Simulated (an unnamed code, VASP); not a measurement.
**LiBr in two plane-wave programs**

Wanted: the spread between two codes on one cell, functional and k mesh. The cell is taken from a series of VASP runs on this material, whose earlier steps may have relaxed, scaled or displaced it; both programs get it as it stands.

Main program and level: unnamed code; plane waves, with VASP 6.6.1 beside it; zone-centre phonons at LDA.

## (1) Set-up

It takes space group Fm-3m (No. 225, cubic). Conventional cell: a = 5.309 Å, b = 5.309 Å, c = 5.309 Å, α = 90.00°, β = 90.00°, γ = 90.00°. Nearest to Br lie 6 Li at 2.65 Å. Nearest to Li lie 6 Br at 2.65 Å. Farther neighbours and most contacts between anions are not listed.

As a file:

```xyz
2
Lattice="0.0000 2.6544 2.6544 2.6544 0.0000 2.6544 2.6544 2.6544 0.0000" Properties=species:S:1:pos:R:3 pbc="T T T"
Br    2.6544    2.6544    2.6544
Li    0.0000    0.0000    0.0000
```

## (2) VASP: zone-centre phonons, LDA

Second derivatives magnify differences that forces hide, and they need a tight electronic threshold.

Lines of VASP's logs that name or quote its potential files are left out.

INCAR reads:

```
SYSTEM = LiBr
PREC = Accurate
ENCUT = 700
EDIFF = 1E-08
NELM = 100
ISMEAR = 0
SIGMA = 0.03
LREAL = .FALSE.
ALGO = Normal
GGA = CA
NBANDS = 11
LORBIT = 11
LWAVE = .FALSE.
LCHARG = .FALSE.
KPAR = 4
IBRION = 8
LEPSILON = .TRUE.
LPEAD = .TRUE.
ISIF = 2
```

POSCAR reads:

```
LiBr
1.0
    0.0000000000      2.6544075579      2.6544075579
    2.6544075579      0.0000000000      2.6544075579
    2.6544075579      2.6544075579      0.0000000000
Br Li
1 1
Direct
    0.5000000000      0.5000000000      0.5000000000
    0.0000000000      0.0000000000      0.0000000000
```

KPOINTS reads:

```
Automatic mesh
0
Gamma
14 14 14
0 0 0
```

Potentials, in the order of the species: Br and Li_sv (LDA family, release 64).

Run with:

```console
$ mpirun -np 4 vasp_std
```

Numbers of over 12 decimals in the logs are rounded to 6 here.

The log of the run:

```text
[banner, memory and clock lines left out]
running    4 mpi-ranks, on    1 nodes
 distrk:  each k-point on    1 cores,    4 groups
 distr:  one band on    1 cores,    1 groups

 POSCAR found type information on POSCAR BrLi
 POSCAR found :  2 types and       2 ions
 LDA part: xc-table for (Slater(with rela. corr.)+CA(PZ))
 , standard interpolation
 POSCAR, INCAR and KPOINTS ok, starting setup
 FFT: planning ... GRIDC
 FFT: planning ... GRID_SOFT
 FFT: planning ... GRID
 WAVECAR not read
 entering main loop
       N       E                     dE             d eps       ncg     rms          rms(c)
DAV:   1     0.459286344234E+02    0.45929E+02   -0.46915E+03  2288   0.101E+03
DAV:   2    -0.456028405235E+01   -0.50489E+02   -0.47974E+02  2887   0.154E+02
DAV:   3    -0.733766132747E+01   -0.27774E+01   -0.27689E+01  2942   0.386E+01
DAV:   4    -0.740956271712E+01   -0.71901E-01   -0.71831E-01  3234   0.605E+00
DAV:   5    -0.741040407234E+01   -0.84136E-03   -0.84134E-03  2910   0.605E-01    0.213E+00
DAV:   6    -0.737854973689E+01    0.31854E-01   -0.41879E-02  3009   0.968E-01    0.132E+00
DAV:   7    -0.737290272764E+01    0.56470E-02   -0.22932E-02  3425   0.788E-01    0.407E-01
DAV:   8    -0.737282626058E+01    0.76467E-04   -0.18556E-03  2704   0.278E-01    0.493E-02
DAV:   9    -0.737282124803E+01    0.50125E-05   -0.57659E-05  3003   0.519E-02    0.162E-02
DAV:  10    -0.737282486061E+01   -0.36126E-05   -0.38936E-06  2740   0.144E-02    0.398E-03
DAV:  11    -0.737282485709E+01    0.35127E-08   -0.77414E-07  2798   0.577E-03    0.352E-03
DAV:  12    -0.737282482202E+01    0.35076E-07   -0.98991E-08  2743   0.201E-03    0.547E-04
DAV:  13    -0.737282482111E+01    0.90449E-09   -0.85698E-09  1624   0.601E-04
   1 F= -.73728248E+01 E0= -.73728248E+01  d E =-.664012E-22
 Linear response reoptimize wavefunctions to high precision
DAV:   1    -0.737282482100E+01    0.11789E-09   -0.49509E-10  1823   0.176E-04
DAV:   2    -0.737282482101E+01   -0.11369E-10   -0.53961E-11  1468   0.627E-05
 Linear response to external field (no local field effect), progress :
  Direction:   1
       N       E                     dE             d eps       ncg     rms          rms(c)
RMM:   1    -0.316520978168E+00   -0.31652E+00   -0.91534E-01  1793   0.327E+00
RMM:   2    -0.336154407234E+00   -0.19633E-01   -0.41511E-02  2071   0.100E+00
RMM:   3    -0.339918582068E+00   -0.37642E-02   -0.10775E-02  2179   0.400E-01
RMM:   4    -0.340463596513E+00   -0.54501E-03   -0.22699E-03  2287   0.154E-01
RMM:   5    -0.340531851064E+00   -0.68255E-04   -0.47364E-04  2203   0.539E-02
RMM:   6    -0.340538936719E+00   -0.70857E-05   -0.88458E-05  2136   0.198E-02
RMM:   7    -0.340539752693E+00   -0.81597E-06   -0.27703E-04  2158   0.715E-03
RMM:   8    -0.340540061490E+00   -0.30880E-06   -0.21356E-04  2149   0.270E-03
RMM:   9    -0.340540104008E+00   -0.42518E-07   -0.11341E-04  1986   0.101E-03
RMM:  10    -0.340540109557E+00   -0.55485E-08   -0.36978E-05  1792   0.411E-04
RMM:  11    -0.340540108765E+00    0.79152E-09   -0.16311E-05  1288   0.184E-04
RMM:  12    -0.340540109143E+00   -0.37758E-09   -0.57548E-06   910   0.111E-04
RMM:  13    -0.340540107626E+00    0.15168E-08   -0.25801E-06   641   0.866E-05
RMM:  14    -0.340540101696E+00    0.59302E-08   -0.99494E-07   471   0.793E-05
RMM:  15    -0.340540100846E+00    0.84965E-09   -0.38886E-07   382   0.772E-05
RMM:  16    -0.340540100851E+00   -0.48200E-11   -0.13704E-07   322   0.767E-05
RMM:  17    -0.340540100849E+00    0.15361E-11   -0.12700E-07   306   0.767E-05
 change of polarisation eV/A/(eV/A) component  1 :     0.681     0.270     0.069
 dielectric tensor                  component  1 :     4.295     1.306     0.334
 Linear response to external field (no local field effect), progress :
  Direction:   2
       N       E                     dE             d eps       ncg     rms          rms(c)
RMM:   1    -0.379243711237E+00   -0.37924E+00   -0.11882E+00  1823   0.316E+00
RMM:   2    -0.394635626526E+00   -0.15392E-01   -0.38926E-02  2095   0.866E-01
RMM:   3    -0.397594185975E+00   -0.29586E-02   -0.71424E-03  2200   0.327E-01
RMM:   4    -0.398023439593E+00   -0.42925E-03   -0.10950E-03  2313   0.113E-01
RMM:   5    -0.398066040443E+00   -0.42601E-04   -0.16712E-04  2287   0.366E-02
RMM:   6    -0.398071057279E+00   -0.50168E-05   -0.24983E-05  2269   0.127E-02
RMM:   7    -0.398071661393E+00   -0.60411E-06   -0.27056E-04  2215   0.466E-03
RMM:   8    -0.398071784033E+00   -0.12264E-06   -0.17712E-04  2242   0.180E-03
RMM:   9    -0.398071797968E+00   -0.13935E-07   -0.10378E-04  2057   0.700E-04
RMM:  10    -0.398071801112E+00   -0.31431E-08   -0.29982E-05  1796   0.290E-04
RMM:  11    -0.398071801296E+00   -0.18431E-09   -0.13990E-05  1342   0.138E-04
RMM:  12    -0.398071801017E+00    0.27867E-09   -0.44712E-06   916   0.904E-05
RMM:  13    -0.398071797732E+00    0.32848E-08   -0.17669E-06   598   0.759E-05
[...]
RMM:  10    -0.305029110071E+00    0.17116E-04    0.79109E-04 12976   0.130E-02    0.245E-03
RMM:  11    -0.305046158326E+00   -0.17048E-04    0.52711E-04 12526   0.676E-03    0.361E-03
RMM:  12    -0.305029750036E+00    0.16408E-04    0.28390E-04 12560   0.329E-03    0.795E-03
RMM:  13    -0.305045585489E+00   -0.15835E-04    0.10189E-04 11469   0.256E-03    0.237E-04
[...]
RMM:   1    -0.300329186355E+00   -0.30033E+00   -0.87254E-01  4115   0.317E+00
RMM:   2    -0.316144102905E+00   -0.15815E-01   -0.35288E-02  4757   0.892E-01    0.123E+00
RMM:   3    -0.290160183065E+00    0.25984E-01   -0.33700E-02  9142   0.873E-01    0.625E-01
RMM:   4    -0.297682957264E+00   -0.75228E-02   -0.22708E-02 11396   0.701E-01    0.131E-01
RMM:   5    -0.304375721986E+00   -0.66928E-02   -0.30965E-03 11108   0.272E-01    0.208E-02
RMM:   6    -0.304796561397E+00   -0.42084E-03   -0.16131E-03 12979   0.125E-01    0.902E-03
RMM:   7    -0.305055399672E+00   -0.25884E-03   -0.16573E-03 12178   0.695E-02    0.356E-03
RMM:   8    -0.305049403465E+00    0.59962E-05   -0.32279E-04 12749   0.414E-02    0.212E-03
RMM:   9    -0.305043287467E+00    0.61160E-05    0.70641E-04 12941   0.240E-02    0.248E-03
RMM:  10    -0.305028005885E+00    0.15282E-04    0.68046E-04 13074   0.130E-02    0.301E-03
RMM:  11    -0.305049132521E+00   -0.21127E-04    0.32883E-04 12496   0.694E-03    0.364E-03
RMM:  12    -0.305026256303E+00    0.22876E-04    0.93788E-05 11934   0.396E-03    0.101E-02
RMM:  13    -0.305048242751E+00   -0.21986E-04    0.10192E-05 11163   0.317E-03    0.129E-03
RMM:  14    -0.305049423001E+00   -0.11803E-05   -0.39507E-06 12570   0.140E-03    0.443E-04
RMM:  15    -0.305049435502E+00   -0.12501E-07   -0.80150E-06 11816   0.784E-04    0.131E-04
RMM:  16    -0.305047901290E+00    0.15342E-05   -0.59835E-06 10695   0.454E-04    0.525E-04
RMM:  17    -0.305048203532E+00   -0.30224E-06   -0.26886E-06  8583   0.240E-04    0.324E-04
RMM:  18    -0.305048883563E+00   -0.68003E-06   -0.15334E-06  8549   0.153E-04    0.547E-05
RMM:  19    -0.305049139300E+00   -0.25574E-06   -0.80217E-07  4946   0.910E-05    0.477E-05
RMM:  20    -0.305049106317E+00    0.32982E-07   -0.60718E-07  3348   0.654E-05    0.325E-05
RMM:  21    -0.305049023296E+00    0.83022E-07   -0.37382E-07  3005   0.577E-05    0.179E-05
RMM:  22    -0.305048983154E+00    0.40142E-07   -0.21832E-07  2776   0.531E-05    0.233E-06
 change of polarisation eV/A/(eV/A) component  3 :     0.018     0.083     0.557
 dielectric tensor                  component  3 :     0.086     0.402     3.694
 Linear response DOF=           2
 Linear response progress:
  Degree of freedom:   1/  2
       N       E                     dE             d eps       ncg     rms          rms(c)
RMM:   1    -0.133737563983E+00   -0.13374E+00    0.62965E-02 12467   0.191E+00
RMM:   2    -0.134225210913E+00   -0.48765E-03   -0.18306E-03 10876   0.264E-01    0.572E-02
RMM:   3    -0.134727074577E+00   -0.50186E-03   -0.32174E-04 11637   0.884E-02    0.300E-02
RMM:   4    -0.135262408863E+00   -0.53533E-03   -0.86303E-05 11765   0.481E-02    0.820E-03
RMM:   5    -0.135311392329E+00   -0.48983E-04   -0.12144E-05 12536   0.177E-02    0.489E-03
RMM:   6    -0.135292413649E+00    0.18979E-04   -0.17960E-06 12529   0.608E-03    0.115E-03
RMM:   7    -0.135299360877E+00   -0.69472E-05    0.10534E-06 12941   0.242E-03    0.289E-04
RMM:   8    -0.135298533446E+00    0.82743E-06    0.43484E-06 13185   0.986E-04    0.464E-05
RMM:   9    -0.135298179789E+00    0.35366E-06    0.10409E-05 13478   0.435E-04    0.201E-05
RMM:  10    -0.135297602592E+00    0.57720E-06    0.23903E-06 12920   0.219E-04    0.310E-05
RMM:  11    -0.135297813764E+00   -0.21117E-06    0.10073E-06 13102   0.125E-04    0.402E-06
RMM:  12    -0.135297806477E+00    0.72870E-08    0.51469E-07 13675   0.845E-05    0.346E-06
RMM:  13    -0.135297781629E+00    0.24848E-07    0.10590E-07 12747   0.679E-05    0.387E-06
RMM:  14    -0.135297793476E+00   -0.11847E-07   -0.79463E-08 11862   0.602E-05    0.126E-06
RMM:  15    -0.135297793381E+00    0.94895E-10   -0.98249E-08  9846   0.572E-05    0.533E-07
 first order change of Fermi-energy   0.26540E-03
 force on displaced ion       1 direction 1 :  -0.919   0.000   0.000
 Born effective charge ion    1 direction 1 :  -1.212   0.000   0.000
 Linear response progress:
  Degree of freedom:   2/  2
       N       E                     dE             d eps       ncg     rms          rms(c)
RMM:   1    -0.161405747371E+00   -0.16141E+00    0.21133E+00  6918   0.179E+01
RMM:   2    -0.165921494905E+00   -0.45157E-02   -0.17277E-02  9755   0.100E+00    0.102E-01
RMM:   3    -0.166018194045E+00   -0.96699E-04   -0.33387E-03 11765   0.376E-01    0.545E-02
RMM:   4    -0.165906441021E+00    0.11175E-03   -0.68940E-04 12100   0.181E-01    0.520E-03
RMM:   5    -0.165925453278E+00   -0.19012E-04   -0.98177E-05 12587   0.395E-02    0.205E-03
RMM:   6    -0.165966475968E+00   -0.41023E-04   -0.60620E-05 12215   0.184E-02    0.486E-04
RMM:   7    -0.165978023097E+00   -0.11547E-04   -0.46576E-05 12907   0.112E-02    0.244E-04
RMM:   8    -0.165985397717E+00   -0.73746E-05   -0.32012E-05 12623   0.778E-03    0.126E-04
RMM:   9    -0.165986953406E+00   -0.15557E-05   -0.16672E-05 12560   0.575E-03    0.269E-05
RMM:  10    -0.165986957120E+00   -0.37143E-08   -0.88544E-06 13208   0.436E-03    0.521E-05
RMM:  11    -0.165986503296E+00    0.45382E-06   -0.44440E-06 12544   0.344E-03    0.889E-05
RMM:  12    -0.165986675546E+00   -0.17225E-06   -0.25951E-06 13359   0.282E-03    0.968E-05
RMM:  13    -0.165986915818E+00   -0.24027E-06   -0.11176E-06 12464   0.237E-03    0.107E-04
RMM:  14    -0.165987484309E+00   -0.56849E-06   -0.12475E-07 11283   0.203E-03    0.129E-04
RMM:  15    -0.165987747713E+00   -0.26340E-06    0.55834E-07 12440   0.174E-03    0.176E-04
RMM:  16    -0.165987765700E+00   -0.17987E-07    0.83152E-07 12371   0.150E-03    0.222E-04
RMM:  17    -0.165987978774E+00   -0.21307E-06    0.89284E-07 11079   0.131E-03    0.272E-04
RMM:  18    -0.165988009792E+00   -0.31017E-07    0.81208E-07 12343   0.114E-03    0.315E-04
RMM:  19    -0.165988111335E+00   -0.10154E-06    0.70450E-07 10954   0.101E-03    0.349E-04
RMM:  20    -0.165988117041E+00   -0.57061E-08    0.61601E-07  9888   0.890E-04    0.382E-04
RMM:  21    -0.165988200154E+00   -0.83113E-07    0.53477E-07 10771   0.792E-04    0.411E-04
RMM:  22    -0.165988222286E+00   -0.22132E-07    0.46306E-07  9079   0.704E-04    0.437E-04
RMM:  23    -0.165988249204E+00   -0.26918E-07    0.39132E-07  9471   0.628E-04    0.462E-04
RMM:  24    -0.165988257076E+00   -0.78713E-08    0.33279E-07  6581   0.560E-04    0.483E-04
 first order change of Fermi-energy   0.21691E-03
 force on displaced ion       2 direction 1 :  -0.911   0.000   0.000
 Born effective charge ion    2 direction 1 :   1.211   0.000   0.000
 Born effective charges drift removed
 Linear response finished
```

Hardware: 4 MPI ranks of AMD EPYC 7R43 (Zen 3), shared host.

From OUTCAR (step 2):

```text
ion  position               nearest neighbor table
   1  0.500  0.500  0.500-   2 2.65   2 2.65   2 2.65   2 2.65   2 2.65   2 2.65
   2  0.000  0.000  0.000-   1 2.65   1 2.65   1 2.65   1 2.65   1 2.65   1 2.65

  LATTYP: Found a face centered cubic cell.
 ALAT       =     5.3088151158

 Subroutine GETGRP returns: Found 48 space group operations
 (whereof 48 operations were pure point group operations)

The static configuration has the point symmetry O_h .

 Found    104 irreducible k-points:

   k-points           NKPTS =    104   k-points in BZ     NKDIM =    104   number of bands    NBANDS=     11

   dimension x,y,z NGX =    32 NGY =   32 NGZ =   32
   dimension x,y,z NGXF=    64 NGYF=   64 NGZF=   64

   ENCUT  =  700.0 eV  51.45 Ry    7.17 a.u.   8.10  8.10  8.10*2*pi/ulx,y,z

   NELECT =      10.0000    total number of electrons

 k-points in reciprocal lattice and weights: Automatic mesh
   0.00000000  0.00000000  0.00000000       0.000
   0.07142857  0.00000000  0.00000000       0.003
   0.14285714  0.00000000  0.00000000       0.003
   0.21428571  0.00000000  0.00000000       0.003
   0.28571429  0.00000000  0.00000000       0.003
   0.35714286  0.00000000  0.00000000       0.003
   0.42857143  0.00000000  0.00000000       0.003
   0.50000000  0.00000000  0.00000000       0.001
   0.07142857  0.07142857  0.00000000       0.002
[...]
-0.28571429  0.42857143  0.21428571       0.009
  -0.28571429  0.50000000  0.21428571       0.004

 average (electrostatic) potential at core
       1 -68.7241       2 -64.9581

  Total       -0.0061585     -0.0061585     -0.0061585     -0.0000000      0.0000000     -0.0000000
  in kB       -0.2637876     -0.2637876     -0.2637876     -0.0000000      0.0000000     -0.0000000
  external PRESSURE =      -0.2637876 kB  Pullay stress =       0.0000000 kB

  energy-cutoff  :      700.00
  volume of cell :       37.41
      direct lattice vectors                 reciprocal lattice vectors
     0.000000000  2.654407558  2.654407558    -0.188365949  0.188365949  0.188365949
     2.654407558  0.000000000  2.654407558     0.188365949 -0.188365949  0.188365949
     2.654407558  2.654407558  0.000000000     0.188365949  0.188365949 -0.188365949

 POSITION                                       TOTAL-FORCE (eV/Angst)
 -----------------------------------------------------------------------------------
      2.65441      2.65441      2.65441        -0.000000     -0.000000     -0.000000
      0.00000      0.00000      0.00000         0.000000      0.000000      0.000000
 -----------------------------------------------------------------------------------
    total drift:                                0.000000     -0.000000      0.000000

 MACROSCOPIC STATIC DIELECTRIC TENSOR (including local field effects in DFT)
 ------------------------------------------------------
           3.693771     0.000000    -0.000000
           0.000000     3.693771    -0.000000
           0.000000     0.000000     3.693771
 ------------------------------------------------------

 PIEZOELECTRIC TENSOR (including local field effects)  for field in x, y, z        (C/m^2)
          XX          YY          ZZ          XY          YZ          ZX
  --------------------------------------------------------------------------------
  x     0.00000     0.00000     0.00000     0.00000     0.00000     0.00000
  y     0.00000     0.00000     0.00000     0.00000     0.00000     0.00000
  z     0.00000     0.00000     0.00000     0.00000     0.00000     0.00000

 BORN EFFECTIVE CHARGES (including local field effects) (in |e|, cummulative output)
 ---------------------------------------------------------------------------------
 ion    1
    1    -1.21156    -0.00000     0.00000
    2     0.00000    -1.21156     0.00000
    3     0.00000     0.00000    -1.21156
 ion    2
    1     1.21156     0.00000     0.00000
    2    -0.00000     1.21156     0.00000
    3     0.00000     0.00000     1.21156

 Eigenvectors and eigenvalues of the dynamical matrix
 ----------------------------------------------------

   1 f  =    5.880203 THz    36.946405 2PiTHz  196.142460 cm-1    24.318555 meV
             X         Y         Z           dx          dy          dz
      2.654408  2.654408  2.654408     0.000000    0.285072    0.000000
      0.000000  0.000000  0.000000     0.000000   -0.958506    0.000000

   2 f  =    5.880203 THz    36.946405 2PiTHz  196.142460 cm-1    24.318555 meV
             X         Y         Z           dx          dy          dz
      2.654408  2.654408  2.654408    -0.285072    0.000000    0.000000
      0.000000  0.000000  0.000000     0.958506    0.000000    0.000000

   3 f  =    5.880203 THz    36.946405 2PiTHz  196.142460 cm-1    24.318555 meV
             X         Y         Z           dx          dy          dz
      2.654408  2.654408  2.654408     0.000000    0.000000   -0.285072
      0.000000  0.000000  0.000000     0.000000    0.000000    0.958506

   4 f/i=    0.006594 THz     0.041429 2PiTHz    0.219942 cm-1     0.027269 meV
             X         Y         Z           dx          dy          dz
      2.654408  2.654408  2.654408     0.000000   -0.958506    0.000000
      0.000000  0.000000  0.000000     0.000000   -0.285072    0.000000

   5 f/i=    0.006594 THz     0.041429 2PiTHz    0.219942 cm-1     0.027269 meV
             X         Y         Z           dx          dy          dz
      2.654408  2.654408  2.654408     0.958506    0.000000    0.000000
      0.000000  0.000000  0.000000     0.285072    0.000000    0.000000

   6 f/i=    0.006594 THz     0.041429 2PiTHz    0.219942 cm-1     0.027269 meV
             X         Y         Z           dx          dy          dz
      2.654408  2.654408  2.654408     0.000000    0.000000    0.958506
      0.000000  0.000000  0.000000     0.000000    0.000000    0.285072

 MACROSCOPIC STATIC DIELECTRIC TENSOR IONIC CONTRIBUTION
 ------------------------------------------------------
           7.761507     0.000000     0.000000
           0.000000     7.761507     0.000000
           0.000000     0.000000     7.761507
 ------------------------------------------------------

 ELASTIC MODULI CONTR FROM IONIC RELAXATION (kBar)
 Direction    XX          YY          ZZ          XY          YZ          ZX
 --------------------------------------------------------------------------------
 XX           0.0000      0.0000      0.0000      0.0000      0.0000      0.0000
 YY           0.0000      0.0000      0.0000      0.0000      0.0000      0.0000
 ZZ           0.0000      0.0000      0.0000      0.0000      0.0000      0.0000
 XY           0.0000      0.0000      0.0000      0.0000      0.0000      0.0000
 YZ           0.0000      0.0000      0.0000      0.0000      0.0000      0.0000
 ZX           0.0000      0.0000      0.0000      0.0000      0.0000      0.0000
 --------------------------------------------------------------------------------

 PIEZOELECTRIC TENSOR IONIC CONTR  for field in x, y, z        (C/m^2)
          XX          YY          ZZ          XY          YZ          ZX
  --------------------------------------------------------------------------------
  x     0.00000     0.00000     0.00000     0.00000     0.00000     0.00000
  y     0.00000     0.00000     0.00000     0.00000     0.00000     0.00000
  z     0.00000     0.00000     0.00000     0.00000     0.00000     0.00000
```

Energies printed during the response cycles are not total energies of the cell.

(Part 1 of 2 ends here.)

[Lines on the potential files, build, host, timing and source positions are cut from VASP's logs without a mark.]

[Logs are printed without paths, hosts, clocks, repeated set-up lines and the standing remarks that a program may print on its own settings, such as how far it seeks lower states.]

[Hosts, paths, dates, database ids (printed as entryN), source tags and the programs' standing remarks are cut or masked in the printed files.]
